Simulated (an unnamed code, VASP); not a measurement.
# CoTe2 (Mattagamite): VASP beside the unnamed code, part 2 of 2

Aim: how closely do two programs agree when they are given the same cell, functional and k mesh? The structure shown comes from an earlier run, which isn't shown and may have moved the atoms alone.

VASP 6.6.1 and the unnamed code.

So far: The starting structure; the unnamed code: elastic constants, LDA.

## (3) VASP: elastic constants, LDA

Level of this step: LDA, no spin polarisation; plane waves and PAW (Co, Te) (VASP).

The same cell, functional (in two slightly different forms), mesh and smearing now go to VASP, with its own data sets.

Lines of VASP's logs that name or quote its potential files are left out.

The input, INCAR:

```
SYSTEM = CoTe2
PREC = Accurate
ENCUT = 600
EDIFF = 1E-08
NELM = 120
ISMEAR = 1
SIGMA = 0.25
LREAL = .FALSE.
ALGO = Normal
GGA = CA
NBANDS = 27
LASPH = .TRUE.
LORBIT = 11
LWAVE = .FALSE.
LCHARG = .FALSE.
ISIF = 3
IBRION = 6
NFREE = 2
POTIM = 0.015
NSW = 1
GGA_COMPAT = .FALSE.
KPAR = 2
```

The input, POSCAR:

```
CoTe2
1.0
    5.1092383217      0.0000000000      0.0000000000
    0.0000000000      6.2182715073      0.0000000000
    0.0000000000      0.0000000000      3.8653015143
Co Te
2 4
Direct
    0.0000000000      0.0000000000      0.0000000000
    0.5000000000      0.5000000000      0.5000000000
    0.2313970465      0.3566005959      0.0000000000
    0.2686029535      0.8566005959      0.5000000000
    0.7686029535      0.6433994041      0.0000000000
    0.7313970465      0.1433994041      0.5000000000
```

The input, KPOINTS:

```
Automatic mesh
0
Gamma
2 2 4
0 0 0
```

The projector-augmented-wave data sets are Co and Te (LDA family, release 64).

Launch:

```sh
> mpirun -np 2 vasp_std
```

Numbers of over 12 decimals in the logs are rounded to 6 here.

Output:

```text
[banner, memory and clock lines left out]
running    2 mpi-ranks, on    1 nodes
 distrk:  each k-point on    1 cores,    2 groups
 distr:  one band on    1 cores,    1 groups

 POSCAR found type information on POSCAR CoTe
 POSCAR found :  2 types and       6 ions
 LDA part: xc-table for (Slater(with rela. corr.)+CA(PZ))
 , standard interpolation
 POSCAR, INCAR and KPOINTS ok, starting setup
 FFT: planning ... GRIDC
 FFT: planning ... GRID_SOFT
 FFT: planning ... GRID
 WAVECAR not read
 entering main loop
       N       E                     dE             d eps       ncg     rms          rms(c)
DAV:   1     0.298671077678E+03    0.29867E+03   -0.18461E+04   648   0.163E+03
DAV:   2    -0.456978176341E+01   -0.30324E+03   -0.29504E+03   657   0.339E+02
DAV:   3    -0.331739026096E+02   -0.28604E+02   -0.27436E+02   813   0.114E+02
DAV:   4    -0.344717015968E+02   -0.12978E+01   -0.12848E+01   775   0.236E+01
DAV:   5    -0.345145499215E+02   -0.42848E-01   -0.42828E-01   876   0.453E+00    0.185E+01
DAV:   6    -0.379168701301E+02   -0.34023E+01   -0.28477E+01   779   0.758E+01    0.204E+01
DAV:   7    -0.332398275464E+02    0.46770E+01   -0.16777E+01   740   0.726E+01    0.803E+00
DAV:   8    -0.331673349903E+02    0.72493E-01   -0.19262E+00   730   0.834E+00    0.367E+00
DAV:   9    -0.331100561015E+02    0.57279E-01   -0.17830E-01   886   0.569E+00    0.214E+00
DAV:  10    -0.331123228557E+02   -0.22668E-02   -0.16012E-02   847   0.128E+00    0.120E+00
DAV:  11    -0.331061166355E+02    0.62062E-02   -0.16736E-02   906   0.180E+00    0.241E-01
DAV:  12    -0.331063037034E+02   -0.18707E-03   -0.21100E-03   669   0.238E-01    0.159E-01
DAV:  13    -0.331062716060E+02    0.32097E-04   -0.66927E-05   980   0.929E-02    0.661E-02
DAV:  14    -0.331062654465E+02    0.61595E-05   -0.17698E-05   869   0.233E-02    0.395E-02
DAV:  15    -0.331062634100E+02    0.20364E-05   -0.66737E-06   907   0.323E-02    0.253E-02
DAV:  16    -0.331062633588E+02    0.51220E-07   -0.60668E-07   698   0.568E-03    0.120E-02
DAV:  17    -0.331062633420E+02    0.16821E-07   -0.79686E-08   752   0.263E-03    0.174E-03
DAV:  18    -0.331062633383E+02    0.37094E-08   -0.63731E-09   345   0.113E-03
   1 F= -.33106263E+02 E0= -.33099146E+02  d E =-.213506E-01
[... from here on, the cycles between the ionic steps are left out ...]
   2 F= -.33093191E+02 E0= -.33085548E+02  d E =-.229289E-01
  18 F= -.33105179E+02 E0= -.33098058E+02  d E =-.213637E-01
  19 F= -.33105179E+02 E0= -.33098058E+02  d E =-.213638E-01
  20 F= -.33105270E+02 E0= -.33098437E+02  d E =-.204991E-01
  21 F= -.33105233E+02 E0= -.33097851E+02  d E =-.221477E-01
  22 F= -.33104959E+02 E0= -.33097710E+02  d E =-.217473E-01
  23 F= -.33105255E+02 E0= -.33098290E+02  d E =-.208938E-01
  24 F= -.33105454E+02 E0= -.33098338E+02  d E =-.213470E-01
 Finite differences progress:
  Degree of freedom:  12/ 12
  Displacement:        1/  2
  Total:              23/ 24
 bond charge predicted
       N       E                     dE             d eps       ncg     rms          rms(c)
DAV:   1    -0.331040584901E+02    0.13952E-02   -0.40922E-01   657   0.280E+00    0.154E-01
DAV:   2    -0.331054491230E+02   -0.13906E-02   -0.15807E-02   766   0.839E-01    0.620E-02
DAV:   3    -0.331054620908E+02   -0.12968E-04   -0.32851E-04   808   0.145E-01    0.412E-02
DAV:   4    -0.331055229490E+02   -0.60858E-04   -0.43920E-04   929   0.304E-01    0.104E-01
DAV:   5    -0.331054558093E+02    0.67140E-04   -0.32851E-04   919   0.257E-01    0.174E-02
DAV:   6    -0.331054582502E+02   -0.24409E-05   -0.37799E-05   886   0.836E-02    0.216E-02
DAV:   7    -0.331054537452E+02    0.45049E-05   -0.13589E-05   844   0.558E-02    0.575E-03
DAV:   8    -0.331054537494E+02   -0.41523E-08   -0.72344E-07   777   0.537E-03    0.393E-03
DAV:   9    -0.331054537360E+02    0.13333E-07   -0.10201E-07   820   0.265E-03    0.155E-03
DAV:  10    -0.331054537339E+02    0.21450E-08   -0.17115E-08   408   0.185E-03
  25 F= -.33105454E+02 E0= -.33098338E+02  d E =-.213470E-01
 Finite differences progress:
  Degree of freedom:  12/ 12
  Displacement:        2/  2
  Total:              24/ 24
```

OUTCAR, selected parts (step 3):

```text
ion  position               nearest neighbor table
   1  0.000  0.000  0.000-   3 2.51   5 2.51   4 2.53   6 2.53   4 2.53   6 2.53
   2  0.500  0.500  0.500-   4 2.51   6 2.51   5 2.53   3 2.53   3 2.53   5 2.53
   3  0.231  0.357  0.000-   1 2.51   2 2.53   2 2.53   5 2.96   5 3.27   6 3.47   6 3.47   6 3.47
                             6 3.47   4 3.67   4 3.67   4 3.67   4 3.67
   4  0.269  0.857  0.500-   2 2.51   1 2.53   1 2.53   6 2.96   6 3.27   5 3.47   5 3.47   5 3.47
                             5 3.47   3 3.67   3 3.67   3 3.67   3 3.67
   5  0.769  0.643  0.000-   1 2.51   2 2.53   2 2.53   3 2.96   3 3.27   4 3.47   4 3.47   4 3.47
                             4 3.47   6 3.67   6 3.67   6 3.67   6 3.67
   6  0.731  0.143  0.500-   2 2.51   1 2.53   1 2.53   4 2.96   4 3.27   3 3.47   3 3.47   3 3.47
                             3 3.47   5 3.67   5 3.67   5 3.67   5 3.67

  LATTYP: Found a simple orthorhombic cell.
 ALAT       =     3.8653015143
 B/A-ratio  =     1.3218214162
 C/A-ratio  =     1.6087416426

 Subroutine GETGRP returns: Found  8 space group operations
 (whereof  4 operations were pure point group operations)

The static configuration has the point symmetry C_2h.
 The point group associated with its full space group is D_2h.

 Found     12 irreducible k-points:

   k-points           NKPTS =     12   k-points in BZ     NKDIM =     12   number of bands    NBANDS=     27

   dimension x,y,z NGX =    42 NGY =   50 NGZ =   32
   dimension x,y,z NGXF=    84 NGYF=  100 NGZF=   64

   ENCUT  =  600.0 eV  44.10 Ry    6.64 a.u.  10.20 12.42  7.72*2*pi/ulx,y,z

   NELECT =      42.0000    total number of electrons

 k-points in reciprocal lattice and weights: Automatic mesh
   0.00000000  0.00000000  0.00000000       0.062
   0.50000000  0.00000000  0.00000000       0.062
   0.00000000  0.50000000  0.00000000       0.062
   0.50000000  0.50000000  0.00000000       0.062
   0.00000000  0.00000000  0.25000000       0.125
   0.50000000  0.00000000  0.25000000       0.125
   0.00000000  0.50000000  0.25000000       0.125
   0.50000000  0.50000000  0.25000000       0.125
   0.00000000  0.00000000  0.50000000       0.062
   0.50000000  0.00000000  0.50000000       0.062
   0.00000000  0.50000000  0.50000000       0.062
   0.50000000  0.50000000  0.50000000       0.062

 average (electrostatic) potential at core
       1 -78.3995       2 -78.3996       3 -86.1941       4 -86.1942       5 -86.1940
       6 -86.1942

 E-fermi :   9.8388

 k-point     1 :       0.0000    0.0000    0.0000
  band No.  band energies     occupation
    ...
     17       8.1319      2.00000
     18       8.3608      2.00000
     19       8.5859      2.00000
     20       9.3648      2.02206
     21       9.5155      2.06961
     22      10.7933     -0.00000
     23      11.5153     -0.00000
     24      11.8105     -0.00000
     25      12.1525     -0.00000
     26      12.5825     -0.00000
    ...

 k-point     2 :       0.5000    0.0000    0.0000
  band No.  band energies     occupation
    ...
     16       8.2339      2.00000
     17       8.5691      2.00000
     18       8.5702      2.00000
     19       8.8278      2.00000
     20       8.8293      2.00000
     21      10.5035     -0.00110
     22      10.5045     -0.00109
     23      11.0629     -0.00000
     24      11.0634     -0.00000
     25      11.5624     -0.00000
    ...

 k-point     3 :       0.0000    0.5000    0.0000
  band No.  band energies     occupation
    ...
     18       8.3692      2.00000
     19       8.5999      2.00000
     20       8.6005      2.00000
     21       9.7640      1.48210
     22       9.7641      1.48122
     23      11.4466     -0.00000
     24      11.4469     -0.00000
     25      12.0014     -0.00000
     26      12.0018     -0.00000
     27      13.8323     -0.00000

 Eigenvectors and eigenvalues of the dynamical matrix
 ----------------------------------------------------

   1 f  =    7.320606 THz    45.996724 2PiTHz  244.189131 cm-1    30.275580 meV
             X         Y         Z           dx          dy          dz
      0.000000  0.000000  0.000000     0.000000   -0.000000   -0.637434
      2.554619  3.109136  1.932651    -0.000000   -0.000000   -0.637434
      1.182263  2.217439  0.000000     0.000000    0.000000    0.216423
      1.372357  5.326575  1.932651    -0.000000    0.000000    0.216423
      3.926976  4.000832  0.000000     0.000000    0.000000    0.216423
      3.736882  0.891696  1.932651    -0.000000    0.000000    0.216423

   2 f  =    7.218097 THz    45.352644 2PiTHz  240.769815 cm-1    29.851639 meV
             X         Y         Z           dx          dy          dz
      0.000000  0.000000  0.000000     0.071902   -0.616561    0.000000
      2.554619  3.109136  1.932651    -0.071902   -0.616561    0.000000
      1.182263  2.217439  0.000000     0.115969    0.209505   -0.000000
      1.372357  5.326575  1.932651    -0.115969    0.209505   -0.000000
      3.926976  4.000832  0.000000     0.115969    0.209505   -0.000000
      3.736882  0.891696  1.932651    -0.115969    0.209505   -0.000000

   3 f  =    6.681930 THz    41.983805 2PiTHz  222.885194 cm-1    27.634230 meV
             X         Y         Z           dx          dy          dz
      0.000000  0.000000  0.000000    -0.000000    0.000000   -0.616381
      2.554619  3.109136  1.932651     0.000000    0.000000    0.616381
      1.182263  2.217439  0.000000    -0.000000   -0.000000   -0.245025
      1.372357  5.326575  1.932651     0.000000   -0.000000    0.245025
      3.926976  4.000832  0.000000    -0.000000   -0.000000   -0.245025
      3.736882  0.891696  1.932651     0.000000    0.000000    0.245025

   4 f  =    6.285058 THz    39.490185 2PiTHz  209.646973 cm-1    25.992900 meV
             X         Y         Z           dx          dy          dz
      0.000000  0.000000  0.000000    -0.582290    0.219131   -0.000000
      2.554619  3.109136  1.932651    -0.582290   -0.219131    0.000000
      1.182263  2.217439  0.000000     0.197730    0.131769   -0.000000
      1.372357  5.326575  1.932651     0.197730   -0.131769    0.000000
      3.926976  4.000832  0.000000     0.197730    0.131769    0.000000
      3.736882  0.891696  1.932651     0.197730   -0.131769    0.000000

   5 f  =    6.272000 THz    39.408135 2PiTHz  209.211385 cm-1    25.938894 meV
             X         Y         Z           dx          dy          dz
      0.000000  0.000000  0.000000    -0.679382   -0.099405    0.000000
      2.554619  3.109136  1.932651     0.679382   -0.099405   -0.000000
      1.182263  2.217439  0.000000    -0.114629    0.033761    0.000000
      1.372357  5.326575  1.932651     0.114629    0.033761   -0.000000
      3.926976  4.000832  0.000000    -0.114629    0.033761   -0.000000
      3.736882  0.891696  1.932651     0.114629    0.033761   -0.000000

   6 f  =    5.813090 THz    36.524724 2PiTHz  193.903820 cm-1    24.040999 meV
             X         Y         Z           dx          dy          dz
      0.000000  0.000000  0.000000    -0.000000    0.000000   -0.000000
      2.554619  3.109136  1.932651     0.000000   -0.000000    0.000000
      1.182263  2.217439  0.000000    -0.338652   -0.367851    0.000000
      1.372357  5.326575  1.932651    -0.338652    0.367851   -0.000000
      3.926976  4.000832  0.000000     0.338652    0.367851    0.000000
      3.736882  0.891696  1.932651     0.338652   -0.367851    0.000000

   7 f  =    5.230980 THz    32.867215 2PiTHz  174.486700 cm-1    21.633584 meV
             X         Y         Z           dx          dy          dz
      0.000000  0.000000  0.000000    -0.063357   -0.564405   -0.000000
      2.554619  3.109136  1.932651    -0.063357    0.564405    0.000000
      1.182263  2.217439  0.000000     0.021483    0.297077    0.000000
      1.372357  5.326575  1.932651     0.021483   -0.297077   -0.000000
      3.926976  4.000832  0.000000     0.021483    0.297077    0.000000
      3.736882  0.891696  1.932651     0.021483   -0.297077    0.000000

   8 f  =    4.940269 THz    31.040624 2PiTHz  164.789625 cm-1    20.431300 meV
             X         Y         Z           dx          dy          dz
      0.000000  0.000000  0.000000     0.000000    0.000000   -0.000000
      2.554619  3.109136  1.932651     0.000000   -0.000000    0.000000
      1.182263  2.217439  0.000000     0.367851   -0.338652    0.000000
      1.372357  5.326575  1.932651     0.367851    0.338652   -0.000000
      3.926976  4.000832  0.000000    -0.367851    0.338652    0.000000
      3.736882  0.891696  1.932651    -0.367851   -0.338652    0.000000

   9 f  =    4.684090 THz    29.431008 2PiTHz  156.244436 cm-1    19.371832 meV
             X         Y         Z           dx          dy          dz
      0.000000  0.000000  0.000000    -0.000000    0.000000    0.000000
      2.554619  3.109136  1.932651     0.000000   -0.000000   -0.000000
      1.182263  2.217439  0.000000     0.322922    0.381735    0.000000
      1.372357  5.326575  1.932651    -0.322922    0.381735    0.000000
      3.926976  4.000832  0.000000    -0.322922   -0.381735   -0.000000
      3.736882  0.891696  1.932651     0.322922   -0.381735    0.000000

  10 f  =    3.956032 THz    24.856484 2PiTHz  131.959035 cm-1    16.360828 meV
             X         Y         Z           dx          dy          dz
      0.000000  0.000000  0.000000    -0.000000   -0.000000    0.000000
      2.554619  3.109136  1.932651    -0.000000    0.000000   -0.000000
      1.182263  2.217439  0.000000    -0.381735    0.322922   -0.000000
      1.372357  5.326575  1.932651     0.381735    0.322922    0.000000
      3.926976  4.000832  0.000000     0.381735   -0.322922    0.000000
      3.736882  0.891696  1.932651    -0.381735   -0.322922    0.000000

  11 f  =    3.773526 THz    23.709766 2PiTHz  125.871295 cm-1    15.606045 meV
             X         Y         Z           dx          dy          dz
      0.000000  0.000000  0.000000     0.251523    0.365278   -0.000000
      2.554619  3.109136  1.932651     0.251523   -0.365278    0.000000
      1.182263  2.217439  0.000000    -0.085274    0.379977   -0.000000
      1.372357  5.326575  1.932651    -0.085274   -0.379977   -0.000000
      3.926976  4.000832  0.000000    -0.085274    0.379977    0.000000
      3.736882  0.891696  1.932651    -0.085274   -0.379977    0.000000

  12 f  =    3.657880 THz    22.983136 2PiTHz  122.013731 cm-1    15.127768 meV
             X         Y         Z           dx          dy          dz
      0.000000  0.000000  0.000000     0.000000    0.000000   -0.000000
      2.554619  3.109136  1.932651     0.000000   -0.000000    0.000000
      1.182263  2.217439  0.000000    -0.000000    0.000000    0.500000
      1.372357  5.326575  1.932651     0.000000   -0.000000    0.500000
      3.926976  4.000832  0.000000    -0.000000    0.000000   -0.500000
      3.736882  0.891696  1.932651     0.000000   -0.000000   -0.500000

  13 f  =    3.657448 THz    22.980424 2PiTHz  121.999338 cm-1    15.125983 meV
             X         Y         Z           dx          dy          dz
      0.000000  0.000000  0.000000     0.000000   -0.000000    0.000000
      2.554619  3.109136  1.932651    -0.000000    0.000000   -0.000000
      1.182263  2.217439  0.000000    -0.000000   -0.000000    0.500000
      1.372357  5.326575  1.932651     0.000000    0.000000   -0.500000
      3.926976  4.000832  0.000000    -0.000000   -0.000000   -0.500000
      3.736882  0.891696  1.932651     0.000000    0.000000    0.500000
    [... 43 further lines ...]
      3.926976  4.000832  0.000000     0.000000    0.000000    0.450734
      3.736882  0.891696  1.932651     0.000000    0.000000    0.450734

 ELASTIC MODULI CONTR FROM IONIC RELAXATION (kBar)
 Direction    XX          YY          ZZ          XY          YZ          ZX
 --------------------------------------------------------------------------------
 XX        -126.2920     27.9050     50.6129     -0.0000     -0.0000     -0.0000
 YY          27.9050    -16.0405     23.3735      0.0000      0.0000      0.0000
 ZZ          50.6129     23.3735   -141.2150     -0.0000      0.0000      0.0000
 XY          -0.0000      0.0000     -0.0000    -26.2760     -0.0000      0.0000
 YZ          -0.0000      0.0000      0.0000     -0.0000    -63.9047      0.0000
 ZX          -0.0000      0.0000      0.0000      0.0000      0.0000   -161.8828
 --------------------------------------------------------------------------------

 TOTAL ELASTIC MODULI (kBar)
 Direction    XX          YY          ZZ          XY          YZ          ZX
 --------------------------------------------------------------------------------
 XX        1359.5302    812.8279    759.9364     -0.0000     -0.0000     -0.0000
 YY         812.8279   2103.5979    604.5794      0.0000      0.0000      0.0000
 ZZ         759.9364    604.5794   1892.1025     -0.0000      0.0000      0.0000
 XY          -0.0000      0.0000     -0.0000    765.5660     -0.0000      0.0000
 YZ          -0.0000      0.0000      0.0000     -0.0000    444.6883      0.0000
 ZX          -0.0000      0.0000      0.0000      0.0000      0.0000    557.7663
 --------------------------------------------------------------------------------

 total charge
# of ion       s       p       d       tot
------------------------------------------
    1        0.409   0.508   7.527   8.445
    2        0.409   0.508   7.527   8.445
    3        1.398   1.909   0.094   3.401
    4        1.398   1.909   0.094   3.401
    5        1.398   1.909   0.094   3.401
    6        1.398   1.909   0.094   3.401
--------------------------------------------------
tot          6.411   8.654  15.429  30.494

[... 3 further parts left out ...]
```

This run has no spin polarisation, so a moment on Co, if there is one, isn't seen.

Levels, forces or a CONTCAR printed for this step are those of its last displaced cell, not of the structure at rest.

## (4) Comparison

Known differences besides the potentials themselves: the two LDA forms differ slightly; the data sets hold 98 valence electrons in the unnamed code (on its default PAW (the set named soft_2) files) and 42 in VASP; the cutoff is 420 eV in the unnamed code and 600 eV in VASP; VASP's log shows a relativistic correction to its local exchange, the unnamed code's none; VASP takes each elastic constant from one size of strain, the unnamed code from those that its log lists. Total energies have different zeros and are not compared.

Compared:

```tsv
quantity	unnamed code	VASP	difference
C11 (GPa)	136.0	135.9	+0.05 %
C22 (GPa)	209.8	210.4	-0.25 %
C33 (GPa)	189.8	189.2	+0.32 %
C12 (GPa)	80.9	81.3	-0.47 %
C13 (GPa)	76.0	76.0	-0.04 %
C23 (GPa)	60.5	60.5	+0.09 %
C44 (GPa)	44.7	44.5	+0.58 %
C55 (GPa)	55.8	55.8	+0.06 %
C66 (GPa)	76.5	76.6	-0.03 %
```

## (5) Outcome

```
difference in C44 (elastic constants, LDA) : 0.58 %
```

**Reading.** The difference in C44 is 0.58 % (elastic constants, LDA), within the 5 % picked in this series as the mark of a large difference. The data sets hold unlike numbers of valence electrons (98 in the unnamed code and 42 in VASP), so part of the differences may come from the potentials. Such differences can come from data sets, numerical settings and the points named under the comparisons, not from the functional's error against experiment.

[Lines on the potential files, build, host, timing and source positions are cut from VASP's logs without a mark.]

[Logs are printed without paths, hosts, clocks, repeated set-up lines and the standing remarks that a program may print on its own settings, such as how far it seeks lower states.]

[Hosts, paths, dates, database ids (printed as entryN), source tags and the programs' standing remarks are cut or masked in the printed files.]

[VASP runs that did not converge can be left out without a line of their own.]
